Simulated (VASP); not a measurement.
# SnAu (P6_3/mmc) in VASP: notebook

The runs below take SnAu through single point, with r2SCAN.

Program: VASP 6.6.1. These are calculated values, not measurements. Logs are shortened: lines on timing, memory, paths and dates and some standing lists are left out, and cuts for length are marked.

## (1) The cell of the first run

It takes space group P6_3/mmc (No. 194, hexagonal). Conventional cell: a = 4.357 Å, b = 4.357 Å, c = 5.592 Å, α = 90.00°, β = 90.00°, γ = 120.00°. Sn (site symmetry -6m2) has 6 Au at 2.88 Å and 6 Sn at 3.76 Å within 3.8 Å. Au (site symmetry -3m) has 2 Au at 2.80 Å and 6 Sn at 2.88 Å within 3.7 Å.

## (2) Single point, r2SCAN

The input, POSCAR:

```
SnAu
1.0
    4.3574766527      0.0000000029      0.0000000000
   -2.1787383289      3.7736854762      0.0000000000
    0.0000000000      0.0000000000      5.5920247400
Sn Au
2 2
Direct
    0.3333333333      0.6666666667      0.2500000000
    0.6666666667      0.3333333333      0.7500000000
    0.0000000000      0.0000000000      0.0000000000
    0.0000000000      0.0000000000      0.5000000000
```

The input, INCAR.step1:

```
SYSTEM = SnAu
ALGO = Normal
EDIFF = 1E-4
ENCUT = 520
GGA = PE
ISMEAR = -1
LASPH = .True.
LCHARG = .False.
LREAL = .False.
LWAVE = .True.
NBANDS = 33
NELM = 60
PREC = Accurate
SIGMA = 0.1
```

The input, INCAR.step2:

```
SYSTEM = SnAu
ALGO = Normal
EDIFF = 1E-6
ENCUT = 520
ISIF = 2
ISMEAR = -1
ISTART = 1
LASPH = .True.
LCHARG = .False.
LMIXTAU = .True.
LREAL = .False.
LWAVE = .False.
METAGGA = R2SCAN
NBANDS = 33
NELM = 60
PREC = Accurate
SIGMA = 0.1
```

The input, KPOINTS:

```
k-points
0
Gamma
  9 9 6
  0 0 0
```

Potentials or basis: VASP PAW PBE potentials, release 64 (Sn_d, Au).

Launch:

```
$ cat potpaw_PBE.64/Sn_d/POTCAR potpaw_PBE.64/Au/POTCAR > POTCAR
$ cp INCAR.step1 INCAR
$ mpirun -np 1 vasp_std > vasp.out
$ cp INCAR.step2 INCAR
$ mpirun -np 1 vasp_std > vasp.out
```

OUTCAR:

```text
SYSTEM = SnAu
   EDIFF = 1E-6
   ENCUT = 520
   ISIF = 2
   ISMEAR = -1
   ISTART = 1
   LASPH = .True.
   LREAL = .False.
   METAGGA = R2SCAN
   NELM = 60
   PREC = Accurate

 ion  position               nearest neighbor table
   1  0.333  0.667  0.250-   3 2.88   4 2.88   3 2.88   4 2.88   3 2.88   4 2.88
   2  0.667  0.333  0.750-   3 2.88   4 2.88   3 2.88   4 2.88   3 2.88   4 2.88
   3  0.000  0.000  0.000-   4 2.80   4 2.80   1 2.88   2 2.88   2 2.88   1 2.88   2 2.88   1 2.88

   4  0.000  0.000  0.500-   3 2.80   3 2.80   1 2.88   2 2.88   2 2.88   1 2.88   2 2.88   1 2.88

  LATTYP: Found a hexagonal cell.
 ALAT       =     4.3574766527
 C/A-ratio  =     1.2833172007

  Lattice vectors:

 A1 = (   4.3574766527,   0.0000000029,   0.0000000000)
 A2 = (  -2.1787383289,   3.7736854762,   0.0000000000)
 A3 = (   0.0000000000,   0.0000000000,   5.5920247400)

Analysis of symmetry for initial positions (statically):
=====================================================================
 Subroutine PRICEL returns:
 Original cell was already a primitive cell.

 Routine SETGRP: Setting up the symmetry group for a
 hexagonal supercell.

 Subroutine GETGRP returns: Found 24 space group operations
 (whereof 12 operations were pure point group operations)
 out of a pool of 24 trial point group operations.

The static configuration has the point symmetry D_3d.
 The point group associated with its full space group is D_6h.

Analysis of symmetry for dynamics (positions and initial velocities):
=====================================================================
 Subroutine PRICEL returns:
 Original cell was already a primitive cell.

 Routine SETGRP: Setting up the symmetry group for a
 hexagonal supercell.

 Subroutine GETGRP returns: Found 24 space group operations
 (whereof 12 operations were pure point group operations)
 out of a pool of 24 trial point group operations.

The dynamic configuration has the point symmetry D_3d.
 The point group associated with its full space group is D_6h.

 Subroutine INISYM returns: Found 24 space group operations
 (whereof 12 operations are pure point group operations),
 and found     1 'primitive' translations

----------------------------------------------------------------------------------------

                                     Primitive cell

  volume of cell :      91.9538

  direct lattice vectors                    reciprocal lattice vectors
     4.357476653  0.000000003  0.000000000     0.229490616  0.132496469  0.000000000
    -2.178738329  3.773685476  0.000000000    -0.000000000  0.264992938  0.000000000
     0.000000000  0.000000000  5.592024740     0.000000000  0.000000000  0.178826104

  length of vectors
     4.357476653  4.357476653  5.592024740     0.264992938  0.264992938  0.178826104

  position of ions in fractional coordinates (direct lattice)
     0.333333333  0.666666667  0.250000000
     0.666666667  0.333333333  0.750000000
     0.000000000  0.000000000  0.000000000
     0.000000000  0.000000000  0.500000000

  ion indices of the primitive-cell ions
   primitive index   ion index
                 1           1
                 2           2
                 3           3
                 4           4

----------------------------------------------------------------------------------------

 KPOINTS: k-points

Automatic generation of k-mesh.
 Grid dimensions read from file:
 generate k-points for:    9    9    6

 Generating k-lattice:

  Cartesian coordinates                     Fractional coordinates (reciprocal lattice)
     0.025498957  0.014721830  0.000000000     0.111111111  0.000000000  0.000000000
    -0.000000000  0.029443660  0.000000000     0.000000000  0.111111111  0.000000000
     0.000000000  0.000000000  0.029804351     0.000000000  0.000000000  0.166666667

  Length of vectors
     0.029443660  0.029443660  0.029804351

  Shift w.r.t. Gamma in fractional coordinates (k-lattice)
     0.000000000  0.000000000  0.000000000

 Subroutine IBZKPT returns following result:
 ===========================================

 Found     48 irreducible k-points:

 Following reciprocal coordinates:
            Coordinates               Weight
  0.000000  0.000000  0.000000      1.000000
  0.111111  0.000000  0.000000      6.000000
  0.222222  0.000000  0.000000      6.000000
  0.333333 -0.000000  0.000000      6.000000
  0.444444  0.000000  0.000000      6.000000
  0.111111  0.111111  0.000000      6.000000
[... 16 lines left out ...]
  0.333333  0.222222  0.166667     24.000000
  0.333333  0.333333  0.166667      4.000000
 [... further k-points ...]
   k-points           NKPTS =     48   k-points in BZ     NKDIM =     48   number of bands    NBANDS=     33
   number of dos      NEDOS =    301   number of ions     NIONS =      4
   total plane-waves  NPLWV =  43008
   dimension x,y,z NGX =    32 NGY =   32 NGZ =   42
   dimension x,y,z NGXF=    64 NGYF=   64 NGZF=   84
   ions per type =               2   2
   NGX,Y,Z   is equivalent  to a cutoff of  12.21, 12.21, 12.49 a.u.
   NGXF,Y,Z  is equivalent  to a cutoff of  24.42, 24.42, 24.97 a.u.
 SYSTEM =  SnAu
   PREC   = accura    normal or accurate (medium, high low for compatibility)
   ISTART =      1    job   : 0-new  1-cont  2-samecut
   ICHARG =      0    charge: 1-file 2-atom 10-const
   ISPIN  =      1    spin polarized calculation?
   LNONCOLLINEAR =      F non collinear calculations
   LSORBIT =      F    spin-orbit coupling
   LASPH  =      T    aspherical Exc in radial PAW
   ENCUT  =  520.0 eV  38.22 Ry    6.18 a.u.   8.10  8.10 10.40*2*pi/ulx,y,z
   NELM   =     60;   NELMIN=  2; NELMDL=  0     # of ELM steps
   EDIFF  = 0.1E-05   stopping-criterion for ELM
   LREAL  =      F    real-space projection
   EDIFFG = 0.1E-04   stopping-criterion for IOM
   NSW    =      0    number of steps for IOM
   IBRION =     -1    ionic relax: 0-MD 1-quasi-New 2-CG
   NFREE  =      0    steps in history (QN), initial steepest desc. (CG)
   ISIF   =      2    stress and relaxation
   ISYM   =      2    0-nonsym 1-usesym 2-fastsym
   POTIM  = 0.5000    time-step for ionic-motion
   TEBEG  =    0.0;   TEEND  =   0.0 temperature during run
   PSTRESS=    0.0 pullay stress
   NELECT =      50.0000    total number of electrons
   NUPDOWN=      -1.0000    fix difference up-down
   EMIN   =  10.00;   EMAX   =-10.00  energy-range for DOS
   EFERMI =   0.00;   METHOD = LEGACY
   ISMEAR =    -1;   SIGMA  =   0.10  broadening in eV -4-tet -1-fermi 0-gaus
   EFERMI_NEDOS =   21; number of points for ismear=-14 and -15
   IALGO  =     38    algorithm
   IMIX   =      4    mixing-type and parameters
     AMIX     =   0.40;   BMIX     =  1.00
     AMIX_MAG =   1.60;   BMIX_MAG =  1.00
  volume/ion in A,a.u.               =      22.99       155.13
  Fermi-wavevector in a.u.,A,eV,Ry     =   1.336211  2.525072 24.292638  1.785459
  Thomas-Fermi vector in A             =   2.464855
   LORBIT       =      0    0 simple, 1 ext, 2 COOP (PROOUT), +10 PAW based schemes
   METAGGA = R2SCAN    functional components
   LHFCALC =     F    Hartree Fock is set to
   AEXX    =    0.0000 exact exchange contribution
   IVDW    =     0    specifies the selected vdW correction
   LEPSILON=     F    determine dielectric tensor
   LRPA    =     F    only Hartree local field effects (RPA)
 non-spin polarized calculation
  energy-cutoff  :      520.00
  volume of cell :       91.95
 maximum number of plane-waves:      2494
   NGX = 17   NGY = 17   NGZ = 21

 number of electron      50.0000014 magnetization

 Free energy of the ion-electron system (eV)
  ---------------------------------------------------
  ext. energy  EPLUGINS =         0.00000000
  ---------------------------------------------------
  free energy    TOTEN  =      -151.24477497 eV

  energy without entropy =     -151.20673288  energy(sigma->0) =     -151.22575392

 E-fermi :   8.1835     XC(G=0): -11.8373

 val. band max:        8.1662425923   @ k =   0.1111   0.0000   0.5000
 cond. band min:       8.2085006406   @ k =   0.2222   0.1111   0.5000
 fundamental gap:      0.0422580484
 Fermi energy:         8.1835370956

 k-point     1 :       0.0000    0.0000    0.0000
  band No.  band energies     occupation
      1     -14.1545      2.00000
      2     -14.1545      2.00000
      3     -14.1303      2.00000
      4     -14.1303      2.00000
      5     -14.1243      2.00000
      6     -14.1242      2.00000
[... 25 lines left out ...]
     32      14.4216      0.00000
     33      15.7782      0.00000

 k-point     2 :       0.1111    0.0000    0.0000
  band No.  band energies     occupation
      1     -14.1544      2.00000
      2     -14.1521      2.00000
      3     -14.1309      2.00000
      4     -14.1285      2.00000
      5     -14.1266      2.00000
      6     -14.1229      2.00000
[... 25 lines left out ...]
     32      14.4099      0.00000
     33      14.7992      0.00000

 k-point     3 :       0.2222    0.0000    0.0000
  band No.  band energies     occupation
      1     -14.1540      2.00000
      2     -14.1476      2.00000
      3     -14.1360      2.00000
      4     -14.1269      2.00000
      5     -14.1240      2.00000
      6     -14.1194      2.00000
[... 25 lines left out ...]
     32      14.6113      0.00000
     33      15.3187      0.00000

 k-point     4 :       0.3333   -0.0000    0.0000
  band No.  band energies     occupation
      1     -14.1536      2.00000
      2     -14.1474      2.00000
      3     -14.1432      2.00000
      4     -14.1230      2.00000
      5     -14.1188      2.00000
      6     -14.1154      2.00000
[... 25 lines left out ...]
     32      13.9690      0.00000
     33      16.3021      0.00000

 k-point     5 :       0.4444    0.0000    0.0000
  band No.  band energies     occupation
      1     -14.1533      2.00000
      2     -14.1508      2.00000
      3     -14.1477      2.00000
      4     -14.1194      2.00000
      5     -14.1154      2.00000
      6     -14.1129      2.00000
[... 604 lines left out ...]
 k-point    22 :       0.2222    0.2222    0.1667
  band No.  band energies     occupation
      1     -14.1594      2.00000
      2     -14.1396      2.00000
      3     -14.1323      2.00000
      4     -14.1320      2.00000
      5     -14.1200      2.00000
      6     -14.1162      2.00000
[... 25 lines left out ...]
     32      15.6578      0.00000
     33      15.9834      0.00000

 k-point    23 :       0.3333    0.2222    0.1667
  band No.  band energies     occupation
      1     -14.1633      2.00000
      2     -14.1370      2.00000
      3     -14.1335      2.00000
      4     -14.1280      2.00000
      5     -14.1209      2.00000
      6     -14.1168      2.00000
[... 25 lines left out ...]
     32      16.0885      0.00000
     33      17.5213      0.00000

 k-point    24 :       0.3333    0.3333    0.1667
  band No.  band energies     occupation
      1     -14.1658      2.00000
      2     -14.1319      2.00000
      3     -14.1297      2.00000
      4     -14.1297      2.00000
      5     -14.1218      2.00000
      6     -14.1218      2.00000
[... 25 lines left out ...]
     32      16.4963      0.00000
     33      17.0946      0.00000

 [... further k-points ...]

------------------------ aborting loop because EDIFF is reached ----------------------------------------

  FORCE on cell =-STRESS in cart. coord.  units (eV):
  Direction    XX          YY          ZZ          XY          YZ          ZX
  --------------------------------------------------------------------------------------
  -------------------------------------------------------------------------------------
  Total        0.0205924      0.0205924      0.0533843     -0.0000000      0.0000000      0.0000000
  in kB        0.3587962      0.3587962      0.9301532     -0.0000000      0.0000000      0.0000000
  external PRESSURE =       0.5492486 kB  Pullay stress =       0.0000000 kB

 VOLUME and BASIS-vectors are now :
 -----------------------------------------------------------------------------
  energy-cutoff  :      520.00
  volume of cell :       91.95
      direct lattice vectors                 reciprocal lattice vectors
     4.357476653  0.000000003  0.000000000     0.229490616  0.132496469  0.000000000
    -2.178738329  3.773685476  0.000000000    -0.000000000  0.264992938  0.000000000
     0.000000000  0.000000000  5.592024740     0.000000000  0.000000000  0.178826104

 POSITION                                       TOTAL-FORCE (eV/Angst)
 -----------------------------------------------------------------------------------
     -0.00000      2.51579      1.39801         0.000000     -0.000000      0.000000
      2.17874      1.25790      4.19402        -0.000000      0.000000      0.000000
      0.00000      0.00000      0.00000         0.000000      0.000000      0.000000
      0.00000      0.00000      2.79601         0.000000      0.000000      0.000000
 -----------------------------------------------------------------------------------
    total drift:                               -0.000000      0.000000      0.000000

  FREE ENERGIE OF THE ION-ELECTRON SYSTEM (eV)
  ---------------------------------------------------
  free  energy   TOTEN  =      -151.2447749671 eV

  energy  without entropy=     -151.2067328820  energy(sigma->0) =     -151.22575392
```

Run time: 2.2 min. Hardware: 1 thread of Intel Xeon 6975P-C (Granite Rapids), shared host; peak memory 0.29 GiB.

What came out:

* Free energy: -151.2448 eV
* Pressure: 0.1 GPa
* Band gap on the k mesh: zero (bands 25 and 26 overlap by 4.95 eV)

Caveat: the PAW data sets were made with another functional, which shifts forces and pressure a little; spin-orbit coupling is left out, which moves the levels of the heavy elements.

## (3) Single point, r2SCAN

This run uses another cell than the first one, of 23.45 Å³/atom.

The input, POSCAR:

```
SnAu
1.0
    4.3863349522      0.0000000029      0.0000000000
   -2.1931674786      3.7986774967      0.0000000000
    0.0000000000      0.0000000000      5.6290591000
Sn Au
2 2
Direct
    0.3333333333      0.6666666667      0.2500000000
    0.6666666667      0.3333333333      0.7500000000
    0.0000000000      0.0000000000      0.0000000000
    0.0000000000      0.0000000000      0.5000000000
```

The input, INCAR.step1:

```
PREC     = Accurate       # precision mode
ENCUT    = 520            # plane-wave cutoff, eV
ISMEAR   = -1             # smearing method
SIGMA    = 0.1            # smearing width, eV
LREAL    = False          # projectors in reciprocal space
LASPH    = True           # aspherical terms in the spheres
NELM     = 60             # most SCF steps
NBANDS   = 33             # bands
GGA      = PE             # functional
ALGO     = Normal         # electronic algorithm
EDIFF    = 1E-4           # SCF threshold, eV
LWAVE    = True           # write WAVECAR
LCHARG   = False          # write CHGCAR
```

The input, INCAR.step2:

```
PREC     = Accurate       # precision mode
ENCUT    = 520            # plane-wave cutoff, eV
EDIFF    = 1E-6           # SCF threshold, eV
ISMEAR   = -1             # smearing method
SIGMA    = 0.1            # smearing width, eV
LREAL    = False          # projectors in reciprocal space
LASPH    = True           # aspherical terms in the spheres
NELM     = 60             # most SCF steps
ALGO     = Normal         # electronic algorithm
ISIF     = 2              # what is computed and relaxed
LWAVE    = False          # write WAVECAR
LCHARG   = False          # write CHGCAR
METAGGA  = R2SCAN         # meta-GGA
LMIXTAU  = True         
NBANDS   = 33             # bands
ISTART   = 1
```

The input, KPOINTS:

```
regular mesh
0
Gamma
  9 9 6
```

Potentials or basis: VASP PAW PBE potentials, release 64 (Sn_d, Au).

Launch:

```
$ cat potpaw_PBE.64/Sn_d/POTCAR potpaw_PBE.64/Au/POTCAR > POTCAR
$ cp INCAR.step1 INCAR
$ mpirun -np 1 vasp_std > vasp.out
$ cp INCAR.step2 INCAR
$ mpirun -np 1 vasp_std > vasp.out
```

Run time: 3 min. Hardware: 1 thread of Intel Xeon 6975P-C (Granite Rapids), shared host; peak memory 0.32 GiB.

It converged, with:

```
Free energy            : -151.2368 eV
Pressure               : -1.6 GPa
Band gap on the k mesh : zero (bands 25 and 26 overlap by 4.85 eV)
```

Stress tensor (GPa, compression positive):
```
-1.53  0.00  0.00
 0.00 -1.53  0.00
 0.00  0.00 -1.63
```

Levels at points of the mesh, in eV from the Fermi level:
| k point | band 23 | band 24 | band 25 | band 26 | band 27 | band 28 |
| --- | --- | --- | --- | --- | --- | --- |
| (0.00, 0.00, 0.00) | -1.06 | 0.92 | 0.92 | 2.99 | 3.20 | 3.36 |
| (0.00, 0.00, 0.50) | 0.08 | 0.08 | 2.58 | 2.58 | 2.58 | 2.58 |

Caveat: the PAW data sets were made with another functional, which shifts forces and pressure a little; spin-orbit coupling is left out, which moves the levels of the heavy elements.

[end of part 1 of 2]

The gap in the log of VASP goes by the Fermi energy; the results here count the filled bands.